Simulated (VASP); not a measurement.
# NbB2 (P6/mmm) in VASP: further runs

The runs below take NbB2 through single point, relaxation of shape and atoms at fixed volume, with r2SCAN.

All numbers are computed with VASP 6.6.1; they aren't measurements. Logs are shortened: lines on timing, memory, paths and dates and some standing lists are left out, and cuts for length are marked.

## 1. The cell of the first run

The structure is hexagonal, space group P6/mmm (No. 191). Conventional cell: a = 3.129 Å, b = 3.129 Å, c = 3.366 Å, α = 90.00°, β = 90.00°, γ = 120.00°. Nb (site symmetry 6/mmm) has 12 B at 2.47 Å and 8 Nb at 3.13 to 3.37 Å within 3.4 Å. Within 2.5 Å of B (site symmetry -6m2) lie 3 B at 1.81 Å and 6 Nb at 2.47 Å.

## 2. Single point, r2SCAN (9.51 Å³/atom)

POSCAR

```
NbB2
1.0
    3.1286254083      0.0000000000      0.0000000000
   -1.5643127041      2.7094690825      0.0000000000
    0.0000000000      0.0000000000      3.3655819997
Nb B
1 2
Direct
    0.0000000000      0.0000000000      0.0000000000
    0.3333333333      0.6666666667      0.5000000000
    0.6666666667      0.3333333333      0.5000000000
```

INCAR.step1

```
ALGO     = Normal         # electronic algorithm
EDIFF    = 1E-4           # SCF threshold, eV
ENCUT    = 520            # plane-wave cutoff, eV
GGA      = PE             # functional
ISMEAR   = 0              # smearing method
LASPH    = T              # aspherical terms in the spheres
LCHARG   = F              # write CHGCAR
LREAL    = F              # projectors in reciprocal space
LWAVE    = T              # write WAVECAR
NBANDS   = 16             # bands
NELM     = 60             # most SCF steps
PREC     = Accurate       # precision mode
SIGMA    = 0.1            # smearing width, eV
```

INCAR.step2

```
ALGO     = Normal         # electronic algorithm
EDIFF    = 1E-7           # SCF threshold, eV
ENCUT    = 520            # plane-wave cutoff, eV
ISIF     = 2              # what is computed and relaxed
ISMEAR   = 0              # smearing method
ISTART   = 1            
LASPH    = T              # aspherical terms in the spheres
LCHARG   = F              # write CHGCAR
LMIXTAU  = T            
LREAL    = F              # projectors in reciprocal space
LWAVE    = F              # write WAVECAR
METAGGA  = R2SCAN         # meta-GGA
NBANDS   = 16             # bands
NELM     = 60             # most SCF steps
PREC     = Accurate       # precision mode
SIGMA    = 0.1            # smearing width, eV
```

KPOINTS

```
k-points
0
Gamma
  15 15 12
```

Potentials or basis: VASP PAW PBE potentials, release 64 (Nb_sv, B).

The run is started by

```sh
> cat potpaw_PBE.64/Nb_sv/POTCAR potpaw_PBE.64/B/POTCAR > POTCAR
> cp INCAR.step1 INCAR
> mpirun -np 1 vasp_std > vasp.out
> cp INCAR.step2 INCAR
> mpirun -np 1 vasp_std > vasp.out
```

OUTCAR:

```text
EDIFF = 1E-7
   ENCUT = 520
   ISIF = 2
   ISMEAR = 0
   ISTART = 1
   LASPH = T
   LREAL = F
   METAGGA = R2SCAN
   NELM = 60
   PREC = Accurate

 ion  position               nearest neighbor table
   1  0.000  0.000  0.000-   2 2.47   3 2.47   2 2.47   3 2.47   2 2.47   2 2.47   3 2.47   3 2.47
                             3 2.47   3 2.47   2 2.47   2 2.47
   2  0.333  0.667  0.500-   3 1.81   3 1.81   3 1.81   1 2.47   1 2.47   1 2.47   1 2.47   1 2.47
                             1 2.47
   3  0.667  0.333  0.500-   2 1.81   2 1.81   2 1.81   1 2.47   1 2.47   1 2.47   1 2.47   1 2.47
                             1 2.47

  LATTYP: Found a hexagonal cell.
 ALAT       =     3.1286254083
 C/A-ratio  =     1.0757382430

  Lattice vectors:

 A1 = (   3.1286254083,   0.0000000000,   0.0000000000)
 A2 = (  -1.5643127041,   2.7094690825,   0.0000000000)
 A3 = (   0.0000000000,   0.0000000000,   3.3655819997)

Analysis of symmetry for initial positions (statically):
=====================================================================
 Subroutine PRICEL returns:
 Original cell was already a primitive cell.

 Routine SETGRP: Setting up the symmetry group for a
 hexagonal supercell.

 Subroutine GETGRP returns: Found 24 space group operations
 (whereof 24 operations were pure point group operations)
 out of a pool of 24 trial point group operations.

The static configuration has the point symmetry D_6h.

Analysis of symmetry for dynamics (positions and initial velocities):
=====================================================================
 Subroutine PRICEL returns:
 Original cell was already a primitive cell.

 Routine SETGRP: Setting up the symmetry group for a
 hexagonal supercell.

 Subroutine GETGRP returns: Found 24 space group operations
 (whereof 24 operations were pure point group operations)
 out of a pool of 24 trial point group operations.

The dynamic configuration has the point symmetry D_6h.

 Subroutine INISYM returns: Found 24 space group operations
 (whereof 24 operations are pure point group operations),
 and found     1 'primitive' translations

----------------------------------------------------------------------------------------

                                     Primitive cell

  volume of cell :      28.5297

  direct lattice vectors                    reciprocal lattice vectors
     3.128625408  0.000000000  0.000000000     0.319629188  0.184537998  0.000000000
    -1.564312704  2.709469083  0.000000000     0.000000000  0.369075996  0.000000000
     0.000000000  0.000000000  3.365582000     0.000000000  0.000000000  0.297125430

  length of vectors
     3.128625408  3.128625408  3.365582000     0.369075996  0.369075996  0.297125430

  position of ions in fractional coordinates (direct lattice)
     0.000000000  0.000000000  0.000000000
     0.333333333  0.666666667  0.500000000
     0.666666667  0.333333333  0.500000000

  ion indices of the primitive-cell ions
   primitive index   ion index
                 1           1
                 2           2
                 3           3

----------------------------------------------------------------------------------------

 KPOINTS: k-points

Automatic generation of k-mesh.
 Grid dimensions read from file:
 generate k-points for:   15   15   12

 Generating k-lattice:

  Cartesian coordinates                     Fractional coordinates (reciprocal lattice)
     0.021308613  0.012302533  0.000000000     0.066666667 -0.000000000  0.000000000
     0.000000000  0.024605066  0.000000000     0.000000000  0.066666667  0.000000000
     0.000000000  0.000000000  0.024760453     0.000000000  0.000000000  0.083333333

  Length of vectors
     0.024605066  0.024605066  0.024760453

  Shift w.r.t. Gamma in fractional coordinates (k-lattice)
     0.000000000  0.000000000  0.000000000

 Subroutine IBZKPT returns following result:
 ===========================================

 Found    189 irreducible k-points:

 Following reciprocal coordinates:
            Coordinates               Weight
  0.000000  0.000000  0.000000      1.000000
  0.066667 -0.000000  0.000000      6.000000
  0.133333 -0.000000  0.000000      6.000000
  0.200000 -0.000000  0.000000      6.000000
  0.266667 -0.000000  0.000000      6.000000
  0.333333 -0.000000  0.000000      6.000000
[... 16 lines left out ...]
  0.333333  0.200000  0.000000     12.000000
  0.400000  0.200000  0.000000      6.000000
 [... further k-points ...]
   k-points           NKPTS =    189   k-points in BZ     NKDIM =    189   number of bands    NBANDS=     16
   number of dos      NEDOS =    301   number of ions     NIONS =      3
   total plane-waves  NPLWV =  16128
   dimension x,y,z NGX =    24 NGY =   24 NGZ =   28
   dimension x,y,z NGXF=    48 NGYF=   48 NGZF=   56
   ions per type =               1   2
   NGX,Y,Z   is equivalent  to a cutoff of  12.75, 12.75, 13.83 a.u.
   NGXF,Y,Z  is equivalent  to a cutoff of  25.51, 25.51, 27.66 a.u.
 SYSTEM =  unknown system
   PREC   = accura    normal or accurate (medium, high low for compatibility)
   ISTART =      1    job   : 0-new  1-cont  2-samecut
   ICHARG =      0    charge: 1-file 2-atom 10-const
   ISPIN  =      1    spin polarized calculation?
   LNONCOLLINEAR =      F non collinear calculations
   LSORBIT =      F    spin-orbit coupling
   LASPH  =      T    aspherical Exc in radial PAW
   ENCUT  =  520.0 eV  38.22 Ry    6.18 a.u.   5.82  5.82  6.26*2*pi/ulx,y,z
   NELM   =     60;   NELMIN=  2; NELMDL=  0     # of ELM steps
   EDIFF  = 0.1E-06   stopping-criterion for ELM
   LREAL  =      F    real-space projection
   EDIFFG = 0.1E-05   stopping-criterion for IOM
   NSW    =      0    number of steps for IOM
   IBRION =     -1    ionic relax: 0-MD 1-quasi-New 2-CG
   NFREE  =      0    steps in history (QN), initial steepest desc. (CG)
   ISIF   =      2    stress and relaxation
   ISYM   =      2    0-nonsym 1-usesym 2-fastsym
   POTIM  = 0.5000    time-step for ionic-motion
   TEBEG  =    0.0;   TEEND  =   0.0 temperature during run
   PSTRESS=    0.0 pullay stress
   NELECT =      19.0000    total number of electrons
   NUPDOWN=      -1.0000    fix difference up-down
   EMIN   =  10.00;   EMAX   =-10.00  energy-range for DOS
   EFERMI =   0.00;   METHOD = LEGACY
   ISMEAR =     0;   SIGMA  =   0.10  broadening in eV -4-tet -1-fermi 0-gaus
   EFERMI_NEDOS =   21; number of points for ismear=-14 and -15
   IALGO  =     38    algorithm
   IMIX   =      4    mixing-type and parameters
     AMIX     =   0.40;   BMIX     =  1.00
     AMIX_MAG =   1.60;   BMIX_MAG =  1.00
  volume/ion in A,a.u.               =       9.51        64.18
  Fermi-wavevector in a.u.,A,eV,Ry     =   1.429640  2.701628 27.808550  2.043871
  Thomas-Fermi vector in A             =   2.549572
   LORBIT       =      0    0 simple, 1 ext, 2 COOP (PROOUT), +10 PAW based schemes
   METAGGA = R2SCAN    functional components
   LHFCALC =     F    Hartree Fock is set to
   AEXX    =    0.0000 exact exchange contribution
   IVDW    =     0    specifies the selected vdW correction
   LEPSILON=     F    determine dielectric tensor
   LRPA    =     F    only Hartree local field effects (RPA)
 non-spin polarized calculation
 Gauss-broadening in eV      SIGMA  =   0.10
  energy-cutoff  :      520.00
  volume of cell :       28.53
 maximum number of plane-waves:       782
 NGX is ok and might be reduce to    24
   NGX = 11   NGY = 11   NGZ = 13

 number of electron      18.9999999 magnetization

 Free energy of the ion-electron system (eV)
  ---------------------------------------------------
  ext. energy  EPLUGINS =         0.00000000
  ---------------------------------------------------
  free energy    TOTEN  =       -41.77587876 eV

  energy without entropy =      -41.77168990  energy(sigma->0) =      -41.77378433

 E-fermi :  12.2428     XC(G=0): -13.9963

 val. band max:       12.2387567959   @ k =   0.2000  -0.0000   0.3333
 cond. band min:      12.2486711128   @ k =   0.2667   0.2000   0.2500
 fundamental gap:      0.0099143169
 Fermi energy:        12.2427901468

 k-point     1 :       0.0000    0.0000    0.0000
  band No.  band energies     occupation
      1     -45.4987      2.00000
      2     -20.9612      2.00000
      3     -20.5142      2.00000
      4     -20.5142      2.00000
      5      -2.8288      2.00000
      6       7.8655      2.00000
[... 8 lines left out ...]
     15      16.6329      0.00000
     16      16.6329      0.00000

 k-point     2 :       0.0667   -0.0000    0.0000
  band No.  band energies     occupation
      1     -45.4950      2.00000
      2     -20.9558      2.00000
      3     -20.5470      2.00000
      4     -20.5215      2.00000
      5      -2.7344      2.00000
      6       7.6023      2.00000
[... 8 lines left out ...]
     15      17.1358      0.00000
     16      17.3502      0.00000

 k-point     3 :       0.1333   -0.0000    0.0000
  band No.  band energies     occupation
      1     -45.4846      2.00000
      2     -20.9406      2.00000
      3     -20.6386      2.00000
      4     -20.5420      2.00000
      5      -2.4569      2.00000
      6       6.9227      2.00000
[... 8 lines left out ...]
     15      18.0360      0.00000
     16      18.6471      0.00000

 k-point     4 :       0.2000   -0.0000    0.0000
  band No.  band energies     occupation
      1     -45.4692      2.00000
      2     -20.9180      2.00000
      3     -20.7714      2.00000
      4     -20.5721      2.00000
      5      -2.0121      2.00000
      6       6.0208      2.00000
[... 8 lines left out ...]
     15      18.6393      0.00000
     16      19.4375      0.00000

 k-point     5 :       0.2667   -0.0000    0.0000
  band No.  band energies     occupation
      1     -45.4514      2.00000
      2     -20.9207      2.00000
      3     -20.8920      2.00000
      4     -20.6064      2.00000
      5      -1.4216      2.00000
      6       5.0275      2.00000
[... 8 lines left out ...]
     15      18.7295      0.00000
     16      21.0726      0.00000

 k-point     6 :       0.3333   -0.0000    0.0000
  band No.  band energies     occupation
      1     -45.4343      2.00000
      2     -21.0604      2.00000
      3     -20.8670      2.00000
      4     -20.6390      2.00000
      5      -0.7092      2.00000
      6       4.0070      2.00000
[... 8 lines left out ...]
     15      19.4465      0.00000
     16      21.4521      0.00000
[... 267 lines left out ...]
 k-point    21 :       0.2000    0.2000    0.0000
  band No.  band energies     occupation
      1     -45.4302      2.00000
      2     -21.0286      2.00000
      3     -20.8610      2.00000
      4     -20.7161      2.00000
      5      -0.5357      2.00000
      6       4.3690      2.00000
[... 8 lines left out ...]
     15      19.3817      0.00000
     16      21.0509      0.00000

 k-point    22 :       0.2667    0.2000    0.0000
  band No.  band energies     occupation
      1     -45.4176      2.00000
      2     -21.0938      2.00000
      3     -20.8425      2.00000
      4     -20.7785      2.00000
      5       0.2153      2.00000
      6       3.6835      2.00000
[... 8 lines left out ...]
     15      19.7188      0.00000
     16      21.7370      0.00000

 k-point    23 :       0.3333    0.2000    0.0000
  band No.  band energies     occupation
      1     -45.4090      2.00000
      2     -21.1344      2.00000
      3     -20.8299      2.00000
      4     -20.8239      2.00000
      5       1.0562      2.00000
      6       2.8580      2.00000
[... 8 lines left out ...]
     15      20.3231      0.00000
     16      21.6765      0.00000

 k-point    24 :       0.4000    0.2000    0.0000
  band No.  band energies     occupation
      1     -45.4060      2.00000
      2     -21.1480      2.00000
      3     -20.8406      2.00000
      4     -20.8255      2.00000
      5       1.9141      2.00000
      6       1.9957      2.00000
[... 8 lines left out ...]
     15      20.7889      0.00000
     16      21.4476      0.00000

 [... further k-points ...]

------------------------ aborting loop because EDIFF is reached ----------------------------------------

  FORCE on cell =-STRESS in cart. coord.  units (eV):
  Direction    XX          YY          ZZ          XY          YZ          ZX
  --------------------------------------------------------------------------------------
  -------------------------------------------------------------------------------------
  Total       -1.4816994     -1.4816994     -1.5182744     -0.0000000      0.0000000      0.0000000
  in kB      -83.2094676    -83.2094676    -85.2634536     -0.0000000      0.0000000      0.0000000
  external PRESSURE =     -83.8941296 kB  Pullay stress =       0.0000000 kB

 VOLUME and BASIS-vectors are now :
 -----------------------------------------------------------------------------
  energy-cutoff  :      520.00
  volume of cell :       28.53
      direct lattice vectors                 reciprocal lattice vectors
     3.128625408  0.000000000  0.000000000     0.319629188  0.184537998  0.000000000
    -1.564312704  2.709469083  0.000000000     0.000000000  0.369075996  0.000000000
     0.000000000  0.000000000  3.365582000     0.000000000  0.000000000  0.297125430

 POSITION                                       TOTAL-FORCE (eV/Angst)
 -----------------------------------------------------------------------------------
      0.00000      0.00000      0.00000         0.000000      0.000000      0.000000
     -0.00000      1.80631      1.68279         0.000000     -0.000000      0.000000
      1.56431      0.90316      1.68279        -0.000000      0.000000      0.000000
 -----------------------------------------------------------------------------------
    total drift:                               -0.000000      0.000000     -0.000000

  FREE ENERGIE OF THE ION-ELECTRON SYSTEM (eV)
  ---------------------------------------------------
  free  energy   TOTEN  =       -41.7758787628 eV

  energy  without entropy=      -41.7716898977  energy(sigma->0) =      -41.77378433
```

Run time: 93 s. Hardware: 1 thread of Intel Xeon 6975P-C (Granite Rapids), shared host; peak memory 0.21 GiB.

Results:

- Free energy: -41.7759 eV
- Pressure: -8.4 GPa
- Band gap on the k mesh: zero (an odd number of electrons rules out a gap without spin polarisation)

Stress tensor (GPa, compression positive):
```
-8.32  0.00  0.00
 0.00 -8.32  0.00
 0.00  0.00 -8.53
```

Caveat: the cell stands under tension; the PAW data sets were made with another functional, which shifts forces and pressure a little; an odd number of electrons without spin polarisation forces a metal; a magnetic or distorted state may lie lower.

## 3. Single point, r2SCAN (9.79 Å³/atom)

This run uses another cell than the first one, of 9.79 Å³/atom.

POSCAR

```
NbB2
1.0
    3.1549861616      0.0000000000      0.0000000000
   -1.5774930808      2.7322981645      0.0000000000
    0.0000000000      0.0000000000      3.4059717024
Nb B
1 2
Direct
    0.0000000000      0.0000000000      0.0000000000
    0.3333333333      0.6666666667      0.5000000000
    0.6666666667      0.3333333333      0.5000000000
```

INCAR.step1

```
ALGO = Normal ; EDIFF = 1E-4
ENCUT = 520 ; GGA = PE
ISMEAR = 0 ; LASPH = T
LCHARG = F ; LREAL = F
LWAVE = T ; NBANDS = 16
NELM = 60 ; PREC = Accurate
SIGMA = 0.1
```

INCAR.step2

```
ALGO = Normal ; EDIFF = 1E-6
ENCUT = 520 ; ISIF = 2
ISMEAR = 0 ; ISTART = 1
LASPH = T ; LCHARG = T
LELF = T ; LMIXTAU = T
LREAL = F ; LVHAR = T
LWAVE = F ; METAGGA = R2SCAN
NBANDS = 16 ; NELM = 60
PREC = Accurate ; SIGMA = 0.1
```

KPOINTS is that of step 2.

Potentials or basis: VASP PAW PBE potentials, release 64 (Nb_sv, B).

The run is started by

```sh
> cat potpaw_PBE.64/Nb_sv/POTCAR potpaw_PBE.64/B/POTCAR > POTCAR
> cp INCAR.step1 INCAR
> mpirun -np 1 vasp_std > vasp.out
> cp INCAR.step2 INCAR
> mpirun -np 1 vasp_std > vasp.out
```

Wall time 98 s (1 thread of Intel Xeon 6975P-C (Granite Rapids), shared host); peak memory 0.21 GiB.

It converged, with:

| Quantity | Value |
| --- | --- |
| Free energy | -41.7140 eV |
| Pressure | -15.4 GPa |
| Band gap on the k mesh | zero (an odd number of electrons rules out a gap without spin polarisation) |

Stress tensor (GPa, compression positive):
```
-15.37   0.00   0.00
  0.00 -15.37   0.00
  0.00   0.00 -15.54
```

Levels at points of the mesh, in eV from the Fermi level:
| k point | band 6 | band 7 | band 8 | band 9 | band 10 | band 11 | band 12 | band 13 |
| --- | --- | --- | --- | --- | --- | --- | --- | --- |
| (0.00, 0.00, 0.00) | -4.23 | -4.23 | -4.18 | -3.44 | 1.18 | 1.18 | 3.01 | 3.01 |
| (0.00, 0.00, 0.50) | -8.81 | -1.93 | -1.93 | -1.67 | -1.67 | -1.12 | -1.12 | 0.50 |

Caveat: the cell stands under tension; the PAW data sets were made with another functional, which shifts forces and pressure a little; an odd number of electrons without spin polarisation forces a metal; a magnetic or distorted state may lie lower.

(Continued in part 2 of 2.)

The gap in the log of VASP goes by the Fermi energy; the results here count the filled bands.